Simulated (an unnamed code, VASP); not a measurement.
## Cross-check of BaCo2As2 between VASP and the unnamed code

One calculation is typed for both programs; each brings its own data sets and cutoff. How far apart do they land? The cell comes out of the VASP series on this material, whose earlier steps may have relaxed, scaled or displaced it; both programs get it as it stands.

Method: plane waves, with VASP 6.6.1 beside it; relaxation of cell and atoms at PBEsol with D3(BJ), in the unnamed code.

**1. The structure**

The structure is tetragonal, space group I4/mmm (No. 139). The conventional cell has a = 3.792 Å, b = 3.792 Å, c = 12.595 Å, α = 90.00°, β = 90.00°, γ = 90.00°. Nearest to Ba lie 8 As at 3.28 Å. Nearest to As lie 4 Co at 2.28 Å and 4 Ba at 3.28 Å. Co has 4 As at 2.28 Å nearest. Farther neighbours are not listed.

Coordinates:

```cif
data_structure
_symmetry_space_group_name_H-M 'P 1'
_symmetry_Int_Tables_number 1
_cell_length_a 6.8447
_cell_length_b 6.8447
_cell_length_c 6.8447
_cell_angle_alpha 147.840
_cell_angle_beta 147.840
_cell_angle_gamma 46.122
_cell_volume 90.54
loop_
_atom_site_label
_atom_site_type_symbol
_atom_site_fract_x
_atom_site_fract_y
_atom_site_fract_z
_atom_site_occupancy
Ba1 Ba 0.00000 0.00000 0.00000 1
As2 As 0.35067 0.35067 0.00000 1
As3 As 0.64933 0.64933 0.00000 1
Co4 Co 0.25000 0.75000 0.50000 1
Co5 Co 0.75000 0.25000 0.50000 1
```

**2. VASP: relaxation of cell and atoms, PBEsol with D3(BJ)**

The relaxed volume is the usual yardstick between codes: its relative difference is about their pressure difference at one cell divided by the bulk modulus.

Lines of VASP's logs that name or quote its potential files are left out.

Contents of INCAR:

```
SYSTEM = BaCo2As2
PREC = Accurate
ENCUT = 450
EDIFF = 1E-06
NELM = 100
ISMEAR = 1
SIGMA = 0.15
LREAL = .FALSE.
ALGO = Normal
GGA = PS
IVDW = 12
NBANDS = 30
ISPIN = 2
MAGMOM = 0 0 0 2 2
LASPH = .TRUE.
LMAXMIX = 4
LORBIT = 11
LWAVE = .FALSE.
LCHARG = .FALSE.
KPAR = 8
IBRION = 2
NSW = 50
ISIF = 3
EDIFFG = -0.006
```

Contents of POSCAR:

```
BaCo2As2
1.0
   -1.8958249491      1.8958249491      6.2977008109
    1.8958249491     -1.8958249491      6.2977008109
    1.8958249491      1.8958249491     -6.2977008109
Ba As Co
1 2 2
Direct
    0.0000000000      0.0000000000      0.0000000000
    0.3506744005      0.3506744005      0.0000000000
    0.6493255995      0.6493255995      0.0000000000
    0.2500000000      0.7500000000      0.5000000000
    0.7500000000      0.2500000000      0.5000000000
```

Contents of KPOINTS:

```
Automatic mesh
0
Gamma
10 10 10
0 0 0
```

Potentials, in the order of the species: Ba_sv, As and Co (PBE family, release 64).

The run is started by

```bash
$ mpirun -np 8 vasp_std
```

Numbers of over 12 decimals in the logs are rounded to 6 here.

Log:

```text
[banner, memory and clock lines left out]
running    8 mpi-ranks, on    1 nodes
 distrk:  each k-point on    1 cores,    8 groups
 distr:  one band on    1 cores,    1 groups

 POSCAR found type information on POSCAR BaAsCo
 POSCAR found :  3 types and       5 ions
|                                                                             |
|           W    W    AA    RRRRR   N    N  II  N    N   GGGG   !!!           |
|           W    W   A  A   R    R  NN   N  II  NN   N  G    G  !!!           |
|           W    W  A    A  R    R  N N  N  II  N N  N  G       !!!           |
|           W WW W  AAAAAA  RRRRR   N  N N  II  N  N N  G  GGG   !            |
|           WW  WW  A    A  R   R   N   NN  II  N   NN  G    G                |
|           W    W  A    A  R    R  N    N  II  N    N   GGGG   !!!           |
|                                                                             |
|     For optimal performance we recommend to set                             |
|       NCORE = 2 up to number-of-cores-per-socket                            |
|     NCORE specifies how many cores store one orbital (NPAR=cpu/NCORE).      |
|     This setting can greatly improve the performance of VASP for DFT.       |
|     The default, NCORE=1 might be grossly inefficient on modern             |
|     multi-core architectures or massively parallel machines. Do your        |
|     Unfortunately you need to use the default for GW and RPA                |
|     calculations (for HF NCORE is supported but not extensively tested      |
|     yet).                                                                   |
|                                                                             |

|                                                                             |
|               ----> ADVICE to this user running VASP <----                  |
|                                                                             |
|     You enforced a specific xc type in the INCAR file but a different       |
|     [... a line on the potential file left out ...]
|     I HOPE YOU KNOW WHAT YOU ARE DOING!                                     |
|                                                                             |

 LDA part: xc-table for (Slater+PW92), standard interpolation
 POSCAR, INCAR and KPOINTS ok, starting setup
 FFT: planning ... GRIDC
 FFT: planning ... GRID_SOFT
 FFT: planning ... GRID
 WAVECAR not read
 entering main loop
       N       E                     dE             d eps       ncg     rms          rms(c)
DAV:   1     0.263277690899E+03    0.26328E+03   -0.14900E+04 12240   0.116E+03
DAV:   2    -0.119532697849E+02   -0.27523E+03   -0.25928E+03 12680   0.282E+02
DAV:   3    -0.338189211398E+02   -0.21866E+02   -0.21151E+02 15084   0.923E+01
DAV:   4    -0.345375908638E+02   -0.71867E+00   -0.71343E+00 17002   0.156E+01
DAV:   5    -0.345562577705E+02   -0.18667E-01   -0.18655E-01 15872   0.232E+00    0.225E+01
DAV:   6    -0.521137357904E+02   -0.17557E+02   -0.10104E+02 15868   0.133E+02    0.418E+01
DAV:   7    -0.312646837975E+02    0.20849E+02   -0.38883E+01 15410   0.955E+01    0.714E+00
DAV:   8    -0.310060966628E+02    0.25859E+00   -0.57585E+00 19150   0.199E+01    0.400E+00
DAV:   9    -0.310074604301E+02   -0.13638E-02   -0.58289E-01 17246   0.635E+00    0.148E+00
DAV:  10    -0.310092181529E+02   -0.17577E-02   -0.63362E-02 17662   0.163E+00    0.805E-01
DAV:  11    -0.310086430442E+02    0.57511E-03   -0.59350E-03 15644   0.566E-01    0.453E-01
DAV:  12    -0.310086499056E+02   -0.68614E-05   -0.13819E-03 16560   0.248E-01    0.223E-01
DAV:  13    -0.310085517328E+02    0.98173E-04   -0.25222E-04 18200   0.156E-01    0.875E-02
DAV:  14    -0.310085564841E+02   -0.47513E-05   -0.34471E-05 17050   0.384E-02    0.587E-02
DAV:  15    -0.310085577438E+02   -0.12597E-05   -0.17314E-05 16658   0.371E-02    0.271E-02
DAV:  16    -0.310085586544E+02   -0.91064E-06   -0.13940E-05 17154   0.288E-02    0.142E-02
DAV:  17    -0.310085629525E+02   -0.42980E-05   -0.82209E-06 13370   0.248E-02    0.113E-02
DAV:  18    -0.310085652063E+02   -0.22539E-05   -0.33595E-06  9004   0.152E-02    0.112E-02
DAV:  19    -0.310085700856E+02   -0.48793E-05   -0.30793E-05 16400   0.468E-02    0.788E-03
DAV:  20    -0.310085721492E+02   -0.20637E-05   -0.15495E-05 14842   0.305E-02    0.466E-03
DAV:  21    -0.310085731688E+02   -0.10195E-05   -0.10622E-05 11778   0.270E-02    0.263E-03
DAV:  22    -0.310085735258E+02   -0.35705E-06   -0.46410E-06  9428   0.170E-02
   1 F= -.33118393E+02 E0= -.33117177E+02  d E =-.331184E+02  mag=     0.1929
[... from here on, the cycles between the ionic steps are left out ...]
   2 F= -.33119012E+02 E0= -.33117741E+02  d E =-.619069E-03  mag=     0.0960
   3 F= -.33119051E+02 E0= -.33117776E+02  d E =-.657980E-03  mag=     0.0967
   4 F= -.33119592E+02 E0= -.33118322E+02  d E =-.541273E-03  mag=    -0.0007
   5 F= -.33119604E+02 E0= -.33118338E+02  d E =-.552575E-03  mag=    -0.0006
   6 F= -.33119634E+02 E0= -.33118369E+02  d E =-.297610E-04  mag=    -0.0004
   7 F= -.33119640E+02 E0= -.33118376E+02  d E =-.362886E-04  mag=    -0.0003
   8 F= -.33119640E+02 E0= -.33118375E+02  d E =-.359056E-04  mag=    -0.0003
   9 F= -.33119664E+02 E0= -.33118397E+02  d E =-.238931E-04  mag=    -0.0002
  10 F= -.33119667E+02 E0= -.33118401E+02  d E =-.277889E-04  mag=    -0.0002
 curvature:  -1.04 expect dE=-0.330E-04 dE for cont linesearch -0.679E-07
 trial: gam=-0.03072 g(F)=  0.160E-04 g(S)=  0.157E-04 ort = 0.344E-05 (trialstep = 0.623E+00)
 search vector abs. value=  0.317E-04
 bond charge predicted
       N       E                     dE             d eps       ncg     rms          rms(c)
DAV:   1    -0.310062433771E+02   -0.61080E-03   -0.72573E-04 13986   0.242E-01    0.588E-02
DAV:   2    -0.310064574454E+02   -0.21407E-03   -0.10801E-03 15940   0.403E-01    0.140E-01
DAV:   3    -0.310062049919E+02    0.25245E-03   -0.62636E-04 15746   0.318E-01    0.133E-02
DAV:   4    -0.310062035401E+02    0.14518E-05   -0.23758E-05 13792   0.231E-02    0.728E-03
DAV:   5    -0.310062028729E+02    0.66719E-06   -0.10453E-06  7934   0.129E-02
  11 F= -.33119679E+02 E0= -.33118413E+02  d E =-.117804E-04  mag=    -0.0001
 trial-energy change:   -0.000012  1 .order   -0.000014   -0.000020   -0.000009
 step:   1.1632(harm=  1.1632)  dis= 0.00077  next Energy=   -33.119686 (dE=-0.184E-04)
 reached required accuracy - stopping structural energy minimisation
```

From OUTCAR (step 2):

```text
ion  position               nearest neighbor table
   1  0.000  0.000  0.000-   3 3.28   3 3.28   3 3.28   2 3.28   3 3.28   2 3.28   2 3.28   2 3.28
                             4 3.68   4 3.68   5 3.68   5 3.68   5 3.68   4 3.68   4 3.68   5 3.68
   2  0.351  0.351  0.000-   4 2.28   5 2.28   4 2.28   5 2.28   1 3.28   1 3.28   1 3.28   1 3.28

  LATTYP: Found a body centered tetragonal cell.
 ALAT       =     3.7916498982
 C/A-ratio  =     3.3218788548

 Subroutine GETGRP returns: Found 16 space group operations
 (whereof 16 operations were pure point group operations)

The static configuration has the point symmetry D_4h.

 Found    102 irreducible k-points:

   k-points           NKPTS =    102   k-points in BZ     NKDIM =    102   number of bands    NBANDS=     30

   dimension x,y,z NGX =    48 NGY =   48 NGZ =   48
   dimension x,y,z NGXF=    96 NGYF=   96 NGZF=   96

   ENCUT  =  450.0 eV  33.07 Ry    5.75 a.u.  11.84 11.84 11.84*2*pi/ulx,y,z

   NELECT =      38.0000    total number of electrons

 k-points in reciprocal lattice and weights: Automatic mesh
   0.00000000  0.00000000  0.00000000       0.001
   0.10000000  0.00000000 -0.00000000       0.008
   0.20000000  0.00000000 -0.00000000       0.008
   0.30000000  0.00000000  0.00000000       0.008
   0.40000000  0.00000000 -0.00000000       0.008
   0.50000000  0.00000000 -0.00000000       0.004
   0.10000000  0.10000000 -0.00000000       0.008
   0.20000000  0.10000000  0.00000000       0.016
   0.30000000  0.10000000 -0.00000000       0.016
[...]
-0.40000000 -0.40000000  0.40000000       0.002
   0.50000000  0.50000000  0.50000000       0.001

 Edisp (eV)   -2.11404

 average (electrostatic) potential at core
       1 -33.0690       2 -47.7745       3 -47.7745       4 -81.6584       5 -81.6584

 E-fermi :   6.6790

 spin component 1
 k-point     1 :       0.0000    0.0000    0.0000
  band No.  band energies     occupation
    ...
     16       5.8392      1.00000
     17       5.9988      1.00000
     18       5.9988      1.00000
     19       6.4639      1.03046
     20       6.6636      0.58663
     21       8.8342     -0.00000
     22       9.1711     -0.00000
     23       9.1711     -0.00000
     24      10.1277      0.00000
     25      10.4376      0.00000
    ...

 k-point     2 :       0.1000    0.0000   -0.0000
  band No.  band energies     occupation
    ...
     15       5.2035      1.00000
     16       5.7844      1.00000
     17       5.8622      1.00000
     18       5.8926      1.00000
     19       6.5852      0.93120
     20       6.7437      0.17006
     21       8.6062     -0.00000
     22       8.8904     -0.00000
     23       8.9601     -0.00000
     24      10.2301      0.00000
    ...

 k-point     3 :       0.2000    0.0000   -0.0000
  band No.  band energies     occupation
    ...
     14       5.0992      1.00000
     15       5.2083      1.00000
     16       5.6223      1.00000
     17       5.6329      1.00000
     18       5.6643      1.00000
     19       6.6804      0.49233
     20       6.8711     -0.03501
     21       8.3014     -0.00000
     22       8.5120     -0.00000
     23       8.8954     -0.00000
    ...

 k-point     4 :       0.3000    0.0000    0.0000
  band No.  band energies     occupation
    ...
     15       5.2764      1.00000
     16       5.3753      1.00000
     17       5.3847      1.00000
     18       5.4653      1.00000
     19       6.4801      1.03408
     20       7.2324     -0.00000
     21       8.0072     -0.00000
     22       8.1310     -0.00000
     23       9.1483     -0.00000
     24      10.3955      0.00000
    ...

 k-point     5 :       0.4000    0.0000   -0.0000
  band No.  band energies     occupation
    ...
     15       5.0457      1.00000
     16       5.1268      1.00000
     17       5.2176      1.00000
     18       5.3339      1.00000
     19       6.6138      0.83212
     20       7.3861     -0.00000
     21       7.6724     -0.00000
     22       8.1733     -0.00000
     23       8.9032     -0.00000
     24      10.2717      0.00000
    ...

 k-point     6 :       0.5000    0.0000   -0.0000
  band No.  band energies     occupation
    ...
     14       4.7171      1.00000
     15       4.9426      1.00000
     16       4.9647      1.00000
     17       5.1978      1.00000
     18       5.2329      1.00000
     19       6.8890     -0.03178
     20       7.3537     -0.00000
     21       7.3850     -0.00000
     22       8.3831     -0.00000
     23       8.7144     -0.00000
    ...

 Edisp (eV)   -2.11348

  Total      -0.00297    -0.00297     0.02966     0.00000     0.00000     0.00000
  in kB      -0.05268    -0.05268     0.52565     0.00000     0.00000     0.00000
  external pressure =        0.14 kB  Pullay stress =        0.00 kB

  energy-cutoff  :      450.00
  volume of cell :       90.41
      direct lattice vectors                 reciprocal lattice vectors
    -1.892584473  1.892584473  6.309994142     0.000000000  0.264189000  0.079239376
     1.892584473 -1.892584473  6.309994142     0.264189000  0.000000000  0.079239376
     1.892584473  1.892584473 -6.309994142     0.264189000  0.264189000  0.000000000

 POSITION                                       TOTAL-FORCE (eV/Angst)
 -----------------------------------------------------------------------------------
      0.00000      0.00000     12.61999        -0.000000     -0.000000      0.000000
      0.00000      0.00000      4.43476        -0.000000     -0.000000      0.003265
      0.00000      0.00000      8.18522         0.000000      0.000000     -0.003265
      1.89258      0.00000      3.15500        -0.000000     -0.000000     -0.000000
      0.00000      1.89258      3.15500        -0.000000     -0.000000      0.000000
 -----------------------------------------------------------------------------------
    total drift:                                0.000000     -0.000000      0.000000

  FREE ENERGIE OF THE ION-ELECTRON SYSTEM (eV)
  ---------------------------------------------------
  free  energy   TOTEN  =       -33.1196792451 eV

  energy  without entropy=      -33.1158792096  energy(sigma->0) =      -33.11841257

 reached required accuracy - stopping structural energy minimisation

 total charge
# of ion       s       p       d       tot
------------------------------------------
    1        2.014   5.570   0.455   8.038
    2        1.217   1.596   0.090   2.903
    3        1.217   1.596   0.090   2.903
    4        0.438   0.535   7.480   8.453
    5        0.438   0.535   7.480   8.453
--------------------------------------------------
tot          5.324   9.832  15.594  30.750

 magnetization (x)
# of ion       s       p       d       tot
------------------------------------------
    1       -0.000   0.000  -0.000  -0.000
    2       -0.000  -0.000   0.000  -0.000
    3       -0.000  -0.000   0.000  -0.000
    4       -0.000  -0.000  -0.000  -0.000
    5       -0.000  -0.000  -0.000  -0.000
--------------------------------------------------
tot         -0.000  -0.000  -0.000  -0.000

[... 6 further parts left out ...]
```

CONTCAR:

```
BaCo2As2
   1.00000000000000
    -1.8925844726747441    1.8925844726747441    6.3099941415111633
     1.8925844726747441   -1.8925844726747441    6.3099941415111633
     1.8925844726747441    1.8925844726747441   -6.3099941415111633
  Ba              As              Co
     1     2     2
Direct
     1.0000000000000000    1.0000000000000000    0.0000000000000000
     0.3514079733675912    0.3514079733675912    0.0000000000000000
     0.6485920266324088    0.6485920266324088    0.0000000000000000
     0.2500000000000000    0.7500000000000000    0.5000000000000000
     0.7500000000000000    0.2500000000000000    0.5000000000000000
```

The moments of the start collapse, so the state is non-magnetic; other starts or orders were not tried. Harder data sets than Ba_sv exist (the GW ones), and pressures, volumes and forces can shift noticeably with them.

(Part 1 of 2 ends here.)

[Lines on the potential files, build, host, timing and source positions are cut from VASP's logs without a mark.]

[Logs are printed without paths, hosts, clocks, repeated set-up lines and the standing remarks that a program may print on its own settings, such as how far it seeks lower states.]

[Hosts, paths, dates, database ids (printed as entryN), source tags and the programs' standing remarks are cut or masked in the printed files.]
